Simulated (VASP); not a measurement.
# Si (Fd-3m) in VASP: further runs

Aim: see how the results for Si move with the level of theory and the settings. Levels: PBE exchange alone, RPBE+D3(BJ). Tasks: single point.

Program: VASP 6.6.1. These are calculated values, not measurements. Logs are shortened: lines on timing, memory, paths and dates and some standing lists are left out, and cuts for length are marked.

## (1) The cell of the first run

It takes space group Fd-3m (No. 227, cubic). Conventional cell: a = 5.480 Å, b = 5.480 Å, c = 5.480 Å, α = 90.00°, β = 90.00°, γ = 90.00°. Si (site symmetry -43m) has 4 Si at 2.37 Å within 3.1 Å.

## (2) Single point, PBE exchange alone

INCAR reads:

```
SYSTEM = Si
  PREC = Accurate
  ENCUT = 500
  EDIFF = 1E-6
  ISMEAR = -1
  SIGMA = 0.05
  LREAL = .False.
  LASPH = .True.
  NELM = 120
  ALGO = Normal
  ISIF = 2
  LWAVE = .False.
  LCHARG = .True.
  GGA = PE
  ALDAC = 0.0
  AGGAC = 0.0
  LELF = .True.
  LVHAR = .True.
  NBANDS = 11
  GGA_COMPAT = .False.
```

KPOINTS reads:

```
regular mesh
0
Gamma
  8 8 8
  0 0 0
```

POSCAR reads:

```
Si
1.0
    0.0000000000      2.7398772164      2.7398772164
    2.7398772164      0.0000000000      2.7398772164
    2.7398772164      2.7398772164      0.0000000000
Si
2
Direct
    0.5000000000      0.5000000000      0.5000000000
    0.7500000000      0.7500000000      0.7500000000
```

Potentials or basis: VASP PAW PBE potentials, release 64 (Si).

On the command line:

```
$ cat potpaw_PBE.64/Si/POTCAR > POTCAR
$ mpirun -np 1 vasp_std > vasp.out
```

OUTCAR:

```text
SYSTEM = Si
   PREC = Accurate
   ENCUT = 500
   EDIFF = 1E-6
   ISMEAR = -1
   LREAL = .False.
   LASPH = .True.
   NELM = 120
   ISIF = 2
   GGA = PE

 ion  position               nearest neighbor table
   1  0.500  0.500  0.500-   2 2.37   2 2.37   2 2.37   2 2.37
   2  0.750  0.750  0.750-   1 2.37   1 2.37   1 2.37   1 2.37

  LATTYP: Found a face centered cubic cell.
 ALAT       =     5.4797544328

  Lattice vectors:

 A1 = (   0.0000000000,   2.7398772164,   2.7398772164)
 A2 = (   2.7398772164,   0.0000000000,   2.7398772164)
 A3 = (   2.7398772164,   2.7398772164,   0.0000000000)

Analysis of symmetry for initial positions (statically):
=====================================================================
 Subroutine PRICEL returns:
 Original cell was already a primitive cell.

 Routine SETGRP: Setting up the symmetry group for a
 face centered cubic supercell.

 Subroutine GETGRP returns: Found 48 space group operations
 (whereof 24 operations were pure point group operations)
 out of a pool of 48 trial point group operations.

The static configuration has the point symmetry T_d .
 The point group associated with its full space group is O_h .

Analysis of symmetry for dynamics (positions and initial velocities):
=====================================================================
 Subroutine PRICEL returns:
 Original cell was already a primitive cell.

 Routine SETGRP: Setting up the symmetry group for a
 face centered cubic supercell.

 Subroutine GETGRP returns: Found 48 space group operations
 (whereof 24 operations were pure point group operations)
 out of a pool of 48 trial point group operations.

The dynamic configuration has the point symmetry T_d .
 The point group associated with its full space group is O_h .

 Subroutine INISYM returns: Found 48 space group operations
 (whereof 24 operations are pure point group operations),
 and found     1 'primitive' translations

----------------------------------------------------------------------------------------

                                     Primitive cell

  volume of cell :      41.1361

  direct lattice vectors                    reciprocal lattice vectors
     0.000000000  2.739877216  2.739877216    -0.182489929  0.182489929  0.182489929
     2.739877216  0.000000000  2.739877216     0.182489929 -0.182489929  0.182489929
     2.739877216  2.739877216  0.000000000     0.182489929  0.182489929 -0.182489929

  length of vectors
     3.874771519  3.874771519  3.874771519     0.316081830  0.316081830  0.316081830

  position of ions in fractional coordinates (direct lattice)
     0.500000000  0.500000000  0.500000000
     0.750000000  0.750000000  0.750000000

  ion indices of the primitive-cell ions
   primitive index   ion index
                 1           1
                 2           2

----------------------------------------------------------------------------------------

 KPOINTS: regular mesh

Automatic generation of k-mesh.
 Grid dimensions read from file:
 generate k-points for:    8    8    8

 Generating k-lattice:

  Cartesian coordinates                     Fractional coordinates (reciprocal lattice)
    -0.022811241  0.022811241  0.022811241     0.125000000  0.000000000  0.000000000
     0.022811241 -0.022811241  0.022811241     0.000000000  0.125000000  0.000000000
     0.022811241  0.022811241 -0.022811241     0.000000000  0.000000000  0.125000000

  Length of vectors
     0.039510229  0.039510229  0.039510229

  Shift w.r.t. Gamma in fractional coordinates (k-lattice)
     0.000000000  0.000000000  0.000000000

 Subroutine IBZKPT returns following result:
 ===========================================

 Found     29 irreducible k-points:

 Following reciprocal coordinates:
            Coordinates               Weight
  0.000000  0.000000  0.000000      1.000000
  0.125000  0.000000  0.000000      8.000000
  0.250000  0.000000  0.000000      8.000000
  0.375000  0.000000  0.000000      8.000000
  0.500000  0.000000  0.000000      4.000000
  0.125000  0.125000  0.000000      6.000000
[... 16 lines left out ...]
  0.500000  0.250000  0.125000     48.000000
 -0.375000  0.250000  0.125000     24.000000
 [... further k-points ...]
   k-points           NKPTS =     29   k-points in BZ     NKDIM =     29   number of bands    NBANDS=     11
   number of dos      NEDOS =    301   number of ions     NIONS =      2
   total plane-waves  NPLWV =  21952
   dimension x,y,z NGX =    28 NGY =   28 NGZ =   28
   dimension x,y,z NGXF=    56 NGYF=   56 NGZF=   56
   ions per type =               2
   NGX,Y,Z   is equivalent  to a cutoff of  12.01, 12.01, 12.01 a.u.
   NGXF,Y,Z  is equivalent  to a cutoff of  24.03, 24.03, 24.03 a.u.
 SYSTEM =  Si
   PREC   = accura    normal or accurate (medium, high low for compatibility)
   ISTART =      0    job   : 0-new  1-cont  2-samecut
   ICHARG =      2    charge: 1-file 2-atom 10-const
   ISPIN  =      1    spin polarized calculation?
   LNONCOLLINEAR =      F non collinear calculations
   LSORBIT =      F    spin-orbit coupling
   LASPH  =      T    aspherical Exc in radial PAW
   ENCUT  =  500.0 eV  36.75 Ry    6.06 a.u.   7.06  7.06  7.06*2*pi/ulx,y,z
   NELM   =    120;   NELMIN=  2; NELMDL= -5     # of ELM steps
   EDIFF  = 0.1E-05   stopping-criterion for ELM
   LREAL  =      F    real-space projection
   EDIFFG = 0.1E-04   stopping-criterion for IOM
   NSW    =      0    number of steps for IOM
   IBRION =     -1    ionic relax: 0-MD 1-quasi-New 2-CG
   NFREE  =      0    steps in history (QN), initial steepest desc. (CG)
   ISIF   =      2    stress and relaxation
   ISYM   =      2    0-nonsym 1-usesym 2-fastsym
   POTIM  = 0.5000    time-step for ionic-motion
   TEBEG  =    0.0;   TEEND  =   0.0 temperature during run
   PSTRESS=    0.0 pullay stress
   NELECT =       8.0000    total number of electrons
   NUPDOWN=      -1.0000    fix difference up-down
   EMIN   =  10.00;   EMAX   =-10.00  energy-range for DOS
   EFERMI =   0.00;   METHOD = LEGACY
   ISMEAR =    -1;   SIGMA  =   0.05  broadening in eV -4-tet -1-fermi 0-gaus
   EFERMI_NEDOS =   21; number of points for ismear=-14 and -15
   IALGO  =     38    algorithm
   IMIX   =      4    mixing-type and parameters
     AMIX     =   0.40;   BMIX     =  1.00
     AMIX_MAG =   1.60;   BMIX_MAG =  1.00
  volume/ion in A,a.u.               =      20.57       138.80
  Fermi-wavevector in a.u.,A,eV,Ry     =   0.948485  1.792376 12.240121  0.899623
  Thomas-Fermi vector in A             =   2.076678
   LORBIT       =      0    0 simple, 1 ext, 2 COOP (PROOUT), +10 PAW based schemes
   GGA     = PE    functional components
   LHFCALC =     F    Hartree Fock is set to
   AEXX    =    0.0000 exact exchange contribution
   IVDW    =     0    specifies the selected vdW correction
   LEPSILON=     F    determine dielectric tensor
   LRPA    =     F    only Hartree local field effects (RPA)
 non-spin polarized calculation
  energy-cutoff  :      500.00
  volume of cell :       41.14
 maximum number of plane-waves:      1056
   NGX = 15   NGY = 15   NGZ = 15

 number of electron       8.0000000 magnetization

 Free energy of the ion-electron system (eV)
  ---------------------------------------------------
  ext. energy  EPLUGINS =         0.00000000
  ---------------------------------------------------
  free energy    TOTEN  =        -7.87936681 eV

  energy without entropy =       -7.87936412  energy(sigma->0) =       -7.87936546

 E-fermi :   7.3828     XC(G=0):  -7.6553

 val. band max:        6.9619797871   @ k =   0.0000   0.0000   0.0000
 cond. band min:       7.8415620873   @ k =   0.3750   0.3750   0.0000
 fundamental gap:      0.8795823002
 Fermi energy:         7.3828252859

 k-point     1 :       0.0000    0.0000    0.0000
  band No.  band energies     occupation
      1      -4.7362      2.00000
      2       6.9620      1.99956
      3       6.9620      1.99956
      4       6.9620      1.99956
      5       9.6287      0.00000
      6       9.6287      0.00000
      7       9.6287      0.00000
      8      10.0655      0.00000
      9      14.8003      0.00000
     10      14.8003      0.00000
     11      15.2422      0.00000

 k-point     2 :       0.1250    0.0000    0.0000
  band No.  band energies     occupation
      1      -4.5385      2.00000
      2       5.4036      2.00000
      3       6.6911      2.00000
      4       6.6911      2.00000
      5       9.4948      0.00000
      6      10.0324      0.00000
      7      10.0324      0.00000
      8      11.4913      0.00000
      9      14.3589      0.00000
     10      14.3589      0.00000
     11      15.9831      0.00000

 k-point     3 :       0.2500    0.0000    0.0000
  band No.  band energies     occupation
      1      -3.9630      2.00000
      2       3.1428      2.00000
      3       6.2384      2.00000
      4       6.2384      2.00000
      5       9.0229      0.00000
      6      10.5595      0.00000
      7      10.5595      0.00000
      8      13.7499      0.00000
      9      14.3137      0.00000
     10      14.3137      0.00000
     11      16.2537      0.00000

 k-point     4 :       0.3750    0.0000    0.0000
  band No.  band energies     occupation
      1      -3.1064      2.00000
      2       1.1914      2.00000
      3       5.9184      2.00000
      4       5.9184      2.00000
      5       8.6636      0.00000
      6      10.5569      0.00000
      7      10.5569      0.00000
      8      15.1079      0.00000
      9      15.6307      0.00000
     10      15.6307      0.00000
     11      16.6239      0.00000
[... 239 lines left out ...]
 k-point    22 :       0.3750    0.2500    0.1250
  band No.  band energies     occupation
      1      -3.4505      2.00000
      2       2.7254      2.00000
      3       4.4130      2.00000
      4       5.6064      2.00000
      5       9.5551      0.00000
      6      10.8680      0.00000
      7      11.3653      0.00000
      8      12.4725      0.00000
      9      14.7812      0.00000
     10      17.1101      0.00000
     11      18.1720      0.00000

 k-point    23 :       0.5000    0.2500    0.1250
  band No.  band energies     occupation
      1      -2.5982      2.00000
      2       1.2359      2.00000
      3       3.8163      2.00000
      4       5.1391      2.00000
      5       9.9767      0.00000
      6      10.6312      0.00000
      7      12.0877      0.00000
      8      12.9306      0.00000
      9      15.9932      0.00000
     10      16.7267      0.00000
     11      19.1196      0.00000

 k-point    24 :      -0.3750    0.2500    0.1250
  band No.  band energies     occupation
      1      -1.9840      2.00000
      2       0.3446      2.00000
      3       3.6817      2.00000
      4       4.9246      2.00000
      5      10.1014      0.00000
      6      10.3030      0.00000
      7      12.8926      0.00000
      8      14.1755      0.00000
      9      14.3810      0.00000
     10      17.6218      0.00000
     11      18.6189      0.00000

 [... further k-points ...]
[... 5 lines left out ...]
  --------------------------------------------------------------------------------------
  -------------------------------------------------------------------------------------
  Total        2.1132429      2.1132429      2.1132429      0.0000000      0.0000000      0.0000000
  in kB       82.3069858     82.3069858     82.3069858      0.0000000      0.0000000      0.0000000
  external PRESSURE =      82.3069858 kB  Pullay stress =       0.0000000 kB

 VOLUME and BASIS-vectors are now :
 -----------------------------------------------------------------------------
  energy-cutoff  :      500.00
  volume of cell :       41.14
      direct lattice vectors                 reciprocal lattice vectors
     0.000000000  2.739877216  2.739877216    -0.182489929  0.182489929  0.182489929
     2.739877216  0.000000000  2.739877216     0.182489929 -0.182489929  0.182489929
     2.739877216  2.739877216  0.000000000     0.182489929  0.182489929 -0.182489929

 POSITION                                       TOTAL-FORCE (eV/Angst)
 -----------------------------------------------------------------------------------
      2.73988      2.73988      2.73988         0.000000      0.000000      0.000000
      4.10982      4.10982      4.10982        -0.000000     -0.000000     -0.000000
 -----------------------------------------------------------------------------------
    total drift:                                0.000000      0.000000     -0.000000

  FREE ENERGIE OF THE ION-ELECTRON SYSTEM (eV)
  ---------------------------------------------------
  free  energy   TOTEN  =        -7.8793668075 eV

  energy  without entropy=       -7.8793641155  energy(sigma->0) =       -7.87936546
```

Run time: 9.8 s. Hardware: 1 thread of Intel Xeon 6975P-C, shared host; peak memory 0.15 GiB.

Results:

| Property | Result |
| --- | --- |
| Free energy | -7.8794 eV |
| Pressure | 8.2 GPa |
| Band gap on the k mesh | 0.88 eV, indirect (least direct gap 2.67 eV) |

Levels at points of the mesh, in eV from the valence-band top:
| k point | band 2 | band 3 | band 4 | band 5 | band 6 | band 7 |
| --- | --- | --- | --- | --- | --- | --- |
| (0.00, 0.00, 0.00) | 0.00 | 0.00 | 0.00 | 2.67 | 2.67 | 2.67 |
| (0.50, 0.00, 0.00) | -6.74 | -1.15 | -1.15 | 1.57 | 3.50 | 3.50 |
| (0.50, 0.50, 0.00) | -7.69 | -2.72 | -2.72 | 1.00 | 1.00 | 9.96 |

## (3) Single point, RPBE+D3(BJ)

This run uses another cell than the first one, of 21.37 Å³/atom, 1.039 times its volume.

INCAR reads:

```
SYSTEM = Si
PREC = Accurate
ENCUT = 500
EDIFF = 1E-6
ISMEAR = -1
SIGMA = 0.05
LREAL = .False.
LASPH = .True.
NELM = 120
ALGO = Normal
ISIF = 2
LWAVE = .False.
LCHARG = .False.
GGA = RP
IVDW = 12
NBANDS = 11
GGA_COMPAT = .False.
```

KPOINTS reads:

```
Automatic mesh
0
Gamma
  8 8 8
  0 0 0
```

POSCAR reads:

```
Si
1.0
    0.0000000000      2.7752343705      2.7752343705
    2.7752343705      0.0000000000      2.7752343705
    2.7752343705      2.7752343705      0.0000000000
Si
2
Direct
    0.5000000000      0.5000000000      0.5000000000
    0.7500000000      0.7500000000      0.7500000000
```

Potentials or basis: VASP PAW PBE potentials, release 64 (Si).

On the command line:

```
$ cat potpaw_PBE.64/Si/POTCAR > POTCAR
$ mpirun -np 1 vasp_std > vasp.out
```

Run time: 16 s. Hardware: 1 thread of Intel Xeon 6975P-C, shared host; peak memory 0.17 GiB.

It converged, with:

```
Free energy                : -12.5596 eV
Pressure                   : -9.4 GPa
Band gap on the k mesh     : 0.78 eV, indirect (least direct gap 2.53 eV)
Dispersion energy per atom : -1.123 eV
```

Levels at points of the mesh, in eV from the valence-band top:
```
           k point  band 1  band 2  band 3  band 4  band 5  band 6  band 7  band 8  band 9
(0.00, 0.00, 0.00)  -11.50    0.00    0.00    0.00    2.54    2.54    2.54    2.75    7.63
(0.50, 0.00, 0.00)   -9.33   -6.64   -1.14   -1.14    1.39    3.37    3.37    7.79   10.34
(0.50, 0.50, 0.00)   -7.59   -7.59   -2.68   -2.68    0.90    0.90    9.61    9.61   10.74
```

Caveat: the PAW data sets were made with another functional, which shifts forces and pressure a little. As with any semilocal functional, this RPBE gap is likely too small.
